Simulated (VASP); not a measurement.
# LaBRh3 (Pm-3m) in VASP: notebook

The runs below take LaBRh3 through single point, with PBEsol.

Program: VASP 6.6.1. These are calculated values, not measurements. Logs are shortened: lines on timing, memory, paths and dates and some standing lists are left out, and cuts for length are marked.

## 1. The cell of the first run

Symmetry: Pm-3m, No. 221, cubic system. Conventional cell: a = 4.242 Å, b = 4.242 Å, c = 4.242 Å, α = 90.00°, β = 90.00°, γ = 90.00°. La (site symmetry m-3m) has 12 Rh at 3.00 Å and 8 B at 3.67 Å within 3.9 Å. B (site symmetry m-3m) has 6 Rh at 2.12 Å within 2.8 Å. Rh (site symmetry 4/mmm) has 2 B at 2.12 Å within 2.8 Å.

## 2. Single point, PBEsol

Input file INCAR:

```
SYSTEM = LaBRh3
PREC     = Accurate       ! precision mode
ENCUT    = 520            ! plane-wave cutoff, eV
EDIFF    = 1E-6           ! SCF threshold, eV
ISMEAR   = 1              ! smearing method
SIGMA    = 0.15           ! smearing width, eV
LREAL    = .False.        ! projectors in reciprocal space
LASPH    = .True.         ! aspherical terms in the spheres
NELM     = 100            ! most SCF steps
ALGO     = Normal         ! electronic algorithm
ISIF     = 2              ! what is computed and relaxed
LWAVE    = .False.        ! write WAVECAR
LCHARG   = .False.        ! write CHGCAR
GGA      = PS             ! functional
NBANDS   = 38             ! bands
```

Input file KPOINTS:

```
regular mesh
0
Gamma
  3 3 3
  0 0 0
```

Input file POSCAR:

```
LaBRh3
1.0
    4.2420000000      0.0000000000      0.0000000000
    0.0000000000      4.2420000000      0.0000000000
    0.0000000000      0.0000000000      4.2420000000
La B Rh
1 1 3
Direct
    0.0000000000      0.0000000000      0.0000000000
    0.5000000000      0.5000000000      0.5000000000
    0.0000000000      0.5000000000      0.5000000000
    0.5000000000      0.0000000000      0.5000000000
    0.5000000000      0.5000000000      0.0000000000
```

Potentials or basis: VASP PAW PBE potentials, release 64 (La, B, Rh_pv).

On the command line:

```console
> cat potpaw_PBE.64/La/POTCAR potpaw_PBE.64/B/POTCAR potpaw_PBE.64/Rh_pv/POTCAR > POTCAR
> mpirun -np 1 vasp_std > vasp.out
```

OUTCAR:

```text
SYSTEM = LaBRh3
   PREC = Accurate
   ENCUT = 520
   EDIFF = 1E-6
   ISMEAR = 1
   LREAL = .False.
   LASPH = .True.
   NELM = 100
   ISIF = 2
   GGA = PS

 ion  position               nearest neighbor table
   1  0.000  0.000  0.000-   3 3.00   4 3.00   5 3.00   3 3.00   4 3.00   3 3.00   5 3.00   3 3.00
                             4 3.00   5 3.00   4 3.00   5 3.00
   2  0.500  0.500  0.500-   3 2.12   4 2.12   5 2.12   5 2.12   4 2.12   3 2.12
   3  0.000  0.500  0.500-   2 2.12   2 2.12   4 3.00   5 3.00   1 3.00   5 3.00   1 3.00   4 3.00
                             1 3.00   1 3.00   4 3.00   5 3.00   5 3.00   4 3.00
   4  0.500  0.000  0.500-   2 2.12   2 2.12   3 3.00   5 3.00   1 3.00   5 3.00   1 3.00   3 3.00
                             5 3.00   5 3.00   1 3.00   3 3.00   1 3.00   3 3.00
   5  0.500  0.500  0.000-   2 2.12   2 2.12   3 3.00   4 3.00   1 3.00   3 3.00   4 3.00   1 3.00
                             4 3.00   4 3.00   1 3.00   3 3.00   3 3.00   1 3.00

  LATTYP: Found a simple cubic cell.
 ALAT       =     4.2420000000

  Lattice vectors:

 A1 = (   4.2420000000,   0.0000000000,   0.0000000000)
 A2 = (   0.0000000000,   4.2420000000,   0.0000000000)
 A3 = (   0.0000000000,   0.0000000000,   4.2420000000)

Analysis of symmetry for initial positions (statically):
=====================================================================
 Subroutine PRICEL returns:
 Original cell was already a primitive cell.

 Routine SETGRP: Setting up the symmetry group for a
 simple cubic supercell.

 Subroutine GETGRP returns: Found 48 space group operations
 (whereof 48 operations were pure point group operations)
 out of a pool of 48 trial point group operations.

The static configuration has the point symmetry O_h .

Analysis of symmetry for dynamics (positions and initial velocities):
=====================================================================
 Subroutine PRICEL returns:
 Original cell was already a primitive cell.

 Routine SETGRP: Setting up the symmetry group for a
 simple cubic supercell.

 Subroutine GETGRP returns: Found 48 space group operations
 (whereof 48 operations were pure point group operations)
 out of a pool of 48 trial point group operations.

The dynamic configuration has the point symmetry O_h .

 Subroutine INISYM returns: Found 48 space group operations
 (whereof 48 operations are pure point group operations),
[... 80 lines left out ...]
   NELM   =    100;   NELMIN=  2; NELMDL= -5     # of ELM steps
   EDIFF  = 0.1E-05   stopping-criterion for ELM
   LREAL  =      F    real-space projection
   EDIFFG = 0.1E-04   stopping-criterion for IOM
   NSW    =      0    number of steps for IOM
   IBRION =     -1    ionic relax: 0-MD 1-quasi-New 2-CG
   NFREE  =      0    steps in history (QN), initial steepest desc. (CG)
   ISIF   =      2    stress and relaxation
   ISYM   =      2    0-nonsym 1-usesym 2-fastsym
   POTIM  = 0.5000    time-step for ionic-motion
   TEBEG  =    0.0;   TEEND  =   0.0 temperature during run
   PSTRESS=    0.0 pullay stress
   NELECT =      59.0000    total number of electrons
   NUPDOWN=      -1.0000    fix difference up-down
   EMIN   =  10.00;   EMAX   =-10.00  energy-range for DOS
   EFERMI =   0.00;   METHOD = LEGACY
   ISMEAR =     1;   SIGMA  =   0.15  broadening in eV -4-tet -1-fermi 0-gaus
   EFERMI_NEDOS =   21; number of points for ismear=-14 and -15
   IALGO  =     38    algorithm
   IMIX   =      4    mixing-type and parameters
     AMIX     =   0.40;   BMIX     =  1.00
     AMIX_MAG =   1.60;   BMIX_MAG =  1.00
  volume/ion in A,a.u.               =      15.27       103.02
  Fermi-wavevector in a.u.,A,eV,Ry     =   1.502409  2.839141 30.711516  2.257233
  Thomas-Fermi vector in A             =   2.613653
   LORBIT       =      0    0 simple, 1 ext, 2 COOP (PROOUT), +10 PAW based schemes
   GGA     = PS    functional components
   LHFCALC =     F    Hartree Fock is set to
   AEXX    =    0.0000 exact exchange contribution
   IVDW    =     0    specifies the selected vdW correction
   LEPSILON=     F    determine dielectric tensor
   LRPA    =     F    only Hartree local field effects (RPA)
 non-spin polarized calculation
 Methfessel and Paxton  Order N= 1 SIGMA  =   0.15
  energy-cutoff  :      520.00
  volume of cell :       76.33
 maximum number of plane-waves:      2103
 NGX is ok and might be reduce to    32
   NGX = 15   NGY = 15   NGZ = 15

 number of electron      58.9999956 magnetization

 Free energy of the ion-electron system (eV)
  ---------------------------------------------------
  ext. energy  EPLUGINS =         0.00000000
  ---------------------------------------------------
  free energy    TOTEN  =       -40.14934175 eV

  energy without entropy =      -40.13731836  energy(sigma->0) =      -40.14533395

 E-fermi :  10.5098     XC(G=0): -12.7756

 val. band max:       10.4175511821   @ k =   0.3333   0.3333   0.3333
 cond. band min:      10.5308622837   @ k =   0.0000   0.0000   0.0000
 fundamental gap:      0.1133111016
 Fermi energy:        10.5098311081

 k-point     1 :       0.0000    0.0000    0.0000
  band No.  band energies     occupation
      1     -35.8772      2.00000
      2     -35.8772      2.00000
      3     -35.8772      2.00000
      4     -35.4216      2.00000
      5     -35.4216      2.00000
      6     -35.4216      2.00000
[... 153 lines left out ...]
     37      14.0368      0.00000
     38      14.0920      0.00000

------------------------ aborting loop because EDIFF is reached ----------------------------------------

  FORCE on cell =-STRESS in cart. coord.  units (eV):
  Direction    XX          YY          ZZ          XY          YZ          ZX
  --------------------------------------------------------------------------------------
  -------------------------------------------------------------------------------------
  Total       -1.4437522     -1.4437522     -1.4437522      0.0000000      0.0000000     -0.0000000
  in kB      -30.3033933    -30.3033933    -30.3033933      0.0000000      0.0000000     -0.0000000
  external PRESSURE =     -30.3033933 kB  Pullay stress =       0.0000000 kB

 VOLUME and BASIS-vectors are now :
 -----------------------------------------------------------------------------
  energy-cutoff  :      520.00
  volume of cell :       76.33
      direct lattice vectors                 reciprocal lattice vectors
     4.242000000  0.000000000  0.000000000     0.235737860  0.000000000  0.000000000
     0.000000000  4.242000000  0.000000000     0.000000000  0.235737860  0.000000000
     0.000000000  0.000000000  4.242000000     0.000000000  0.000000000  0.235737860

 POSITION                                       TOTAL-FORCE (eV/Angst)
 -----------------------------------------------------------------------------------
      0.00000      0.00000      0.00000         0.000000      0.000000      0.000000
      2.12100      2.12100      2.12100         0.000000      0.000000      0.000000
      0.00000      2.12100      2.12100         0.000000      0.000000      0.000000
      2.12100      0.00000      2.12100         0.000000      0.000000      0.000000
      2.12100      2.12100      0.00000         0.000000      0.000000      0.000000
 -----------------------------------------------------------------------------------
    total drift:                                0.000000     -0.000000     -0.000000

  FREE ENERGIE OF THE ION-ELECTRON SYSTEM (eV)
  ---------------------------------------------------
  free  energy   TOTEN  =       -40.1493417450 eV

  energy  without entropy=      -40.1373183617  energy(sigma->0) =      -40.14533395
```

stdout:

```text
POSCAR found type information on POSCAR LaB Rh
 POSCAR found :  3 types and       5 ions
 scaLAPACK will be used
 -----------------------------------------------------------------------------
|                                                                             |
|                                                                             |
|     You enforced a specific xc type in the INCAR file but a different       |
|     I HOPE YOU KNOW WHAT YOU ARE DOING!                                     |
|                                                                             |
 -----------------------------------------------------------------------------

 LDA part: xc-table for (Slater+PW92), standard interpolation
 POSCAR, INCAR and KPOINTS ok, starting setup
 FFT: planning ... GRIDC
 FFT: planning ... GRID_SOFT
 FFT: planning ... GRID
 WAVECAR not read
 entering main loop
```

It took 38 s on 1 thread of AMD EPYC 7R13, shared host; peak memory 0.16 GiB.

Results:

```
Free energy            : -40.1493 eV
Pressure               : -3.0 GPa
Band gap on the k mesh : zero (an odd number of electrons rules out a gap without spin polarisation)
```

Levels at points of the mesh, in eV from the Fermi level:
| k point | band 27 | band 28 | band 29 | band 30 | band 31 | band 32 |
| --- | --- | --- | --- | --- | --- | --- |
| (0.00, 0.00, 0.00) | -0.82 | -0.82 | 0.02 | 0.03 | 0.03 | 0.03 |

Caveat: the k points lie up to 0.49 Å⁻¹ apart, too coarse for converged energies and pressures of a metal; the PAW data sets were made with another functional, which shifts forces and pressure a little; spin-orbit coupling is left out, which moves the levels of the heavy elements.

## 3. Single point, PBEsol

Input file INCAR:

```
SYSTEM = LaBRh3
PREC     = Accurate       ! precision mode
ENCUT    = 520            ! plane-wave cutoff, eV
EDIFF    = 1E-6           ! SCF threshold, eV
ISMEAR   = 1              ! smearing method
SIGMA    = 0.15           ! smearing width, eV
LREAL    = .FALSE.        ! projectors in reciprocal space
LASPH    = .TRUE.         ! aspherical terms in the spheres
NELM     = 80             ! most SCF steps
ALGO     = Normal         ! electronic algorithm
ISIF     = 2              ! what is computed and relaxed
LWAVE    = .FALSE.        ! write WAVECAR
LCHARG   = .FALSE.        ! write CHGCAR
GGA      = PS             ! functional
NBANDS   = 38             ! bands
```

Input file KPOINTS:

```
regular mesh
0
G
  5 5 5
  0 0 0
```

POSCAR is that of step 2.

Potentials or basis: VASP PAW PBE potentials, release 64 (La, B, Rh_pv).

On the command line:

```console
> cat potpaw_PBE.64/La/POTCAR potpaw_PBE.64/B/POTCAR potpaw_PBE.64/Rh_pv/POTCAR > POTCAR
> mpirun -np 1 vasp_std > vasp.out
```

OUTCAR:

```text
SYSTEM = LaBRh3
   PREC = Accurate
   ENCUT = 520
   EDIFF = 1E-6
   ISMEAR = 1
   LREAL = .FALSE.
   LASPH = .TRUE.
   NELM = 80
   ISIF = 2
   GGA = PS

 ion  position               nearest neighbor table
   1  0.000  0.000  0.000-   3 3.00   4 3.00   5 3.00   3 3.00   4 3.00   3 3.00   5 3.00   3 3.00
                             4 3.00   5 3.00   4 3.00   5 3.00
   2  0.500  0.500  0.500-   3 2.12   4 2.12   5 2.12   5 2.12   4 2.12   3 2.12
   3  0.000  0.500  0.500-   2 2.12   2 2.12   4 3.00   5 3.00   1 3.00   5 3.00   1 3.00   4 3.00
                             1 3.00   1 3.00   4 3.00   5 3.00   5 3.00   4 3.00
   4  0.500  0.000  0.500-   2 2.12   2 2.12   3 3.00   5 3.00   1 3.00   5 3.00   1 3.00   3 3.00
                             5 3.00   5 3.00   1 3.00   3 3.00   1 3.00   3 3.00
   5  0.500  0.500  0.000-   2 2.12   2 2.12   3 3.00   4 3.00   1 3.00   3 3.00   4 3.00   1 3.00
                             4 3.00   4 3.00   1 3.00   3 3.00   3 3.00   1 3.00

  LATTYP: Found a simple cubic cell.
 ALAT       =     4.2420000000

  Lattice vectors:

 A1 = (   4.2420000000,   0.0000000000,   0.0000000000)
 A2 = (   0.0000000000,   4.2420000000,   0.0000000000)
 A3 = (   0.0000000000,   0.0000000000,   4.2420000000)
[... 170 lines left out ...]
 cond. band min:      10.3275166705   @ k =   0.4000   0.4000   0.2000
 fundamental gap:      0.1292396285
 Fermi energy:        10.2650814617

 k-point     1 :       0.0000    0.0000    0.0000
  band No.  band energies     occupation
      1     -35.9100      2.00000
      2     -35.9100      2.00000
      3     -35.9100      2.00000
      4     -35.4674      2.00000
      5     -35.4674      2.00000
      6     -35.4674      2.00000
[... 399 lines left out ...]
     37      14.0554      0.00000
     38      14.0674      0.00000

------------------------ aborting loop because EDIFF is reached ----------------------------------------

  FORCE on cell =-STRESS in cart. coord.  units (eV):
  Direction    XX          YY          ZZ          XY          YZ          ZX
  --------------------------------------------------------------------------------------
  -------------------------------------------------------------------------------------
  Total       -1.2077297     -1.2077297     -1.2077297     -0.0000000      0.0000000     -0.0000000
  in kB      -25.3494375    -25.3494375    -25.3494375     -0.0000000      0.0000000     -0.0000000
  external PRESSURE =     -25.3494375 kB  Pullay stress =       0.0000000 kB

 VOLUME and BASIS-vectors are now :
 -----------------------------------------------------------------------------
  energy-cutoff  :      520.00
  volume of cell :       76.33
      direct lattice vectors                 reciprocal lattice vectors
     4.242000000  0.000000000  0.000000000     0.235737860  0.000000000  0.000000000
     0.000000000  4.242000000  0.000000000     0.000000000  0.235737860  0.000000000
     0.000000000  0.000000000  4.242000000     0.000000000  0.000000000  0.235737860

 POSITION                                       TOTAL-FORCE (eV/Angst)
 -----------------------------------------------------------------------------------
      0.00000      0.00000      0.00000         0.000000      0.000000      0.000000
      2.12100      2.12100      2.12100         0.000000      0.000000      0.000000
      0.00000      2.12100      2.12100         0.000000      0.000000      0.000000
      2.12100      0.00000      2.12100         0.000000      0.000000      0.000000
      2.12100      2.12100      0.00000         0.000000      0.000000      0.000000
 -----------------------------------------------------------------------------------
    total drift:                                0.000000     -0.000000     -0.000000

  FREE ENERGIE OF THE ION-ELECTRON SYSTEM (eV)
  ---------------------------------------------------
  free  energy   TOTEN  =       -40.1724037116 eV

  energy  without entropy=      -40.1701527154  energy(sigma->0) =      -40.17165338
```

It took 67 s on 1 thread of AMD EPYC 7R13, shared host; peak memory 0.16 GiB.

Results:

| Property | Result |
| --- | --- |
| Free energy | -40.1724 eV |
| Pressure | -2.5 GPa |
| Band gap on the k mesh | zero (an odd number of electrons rules out a gap without spin polarisation) |

Levels at points of the mesh, in eV from the Fermi level:
| k point | band 26 | band 27 | band 28 | band 29 | band 30 | band 31 | band 32 | band 33 |
| --- | --- | --- | --- | --- | --- | --- | --- | --- |
| (0.00, 0.00, 0.00) | -0.57 | -0.57 | -0.57 | 0.22 | 0.25 | 0.25 | 0.25 | 3.45 |

Caveat: the PAW data sets were made with another functional, which shifts forces and pressure a little; spin-orbit coupling is left out, which moves the levels of the heavy elements.

[end of part 1 of 2]
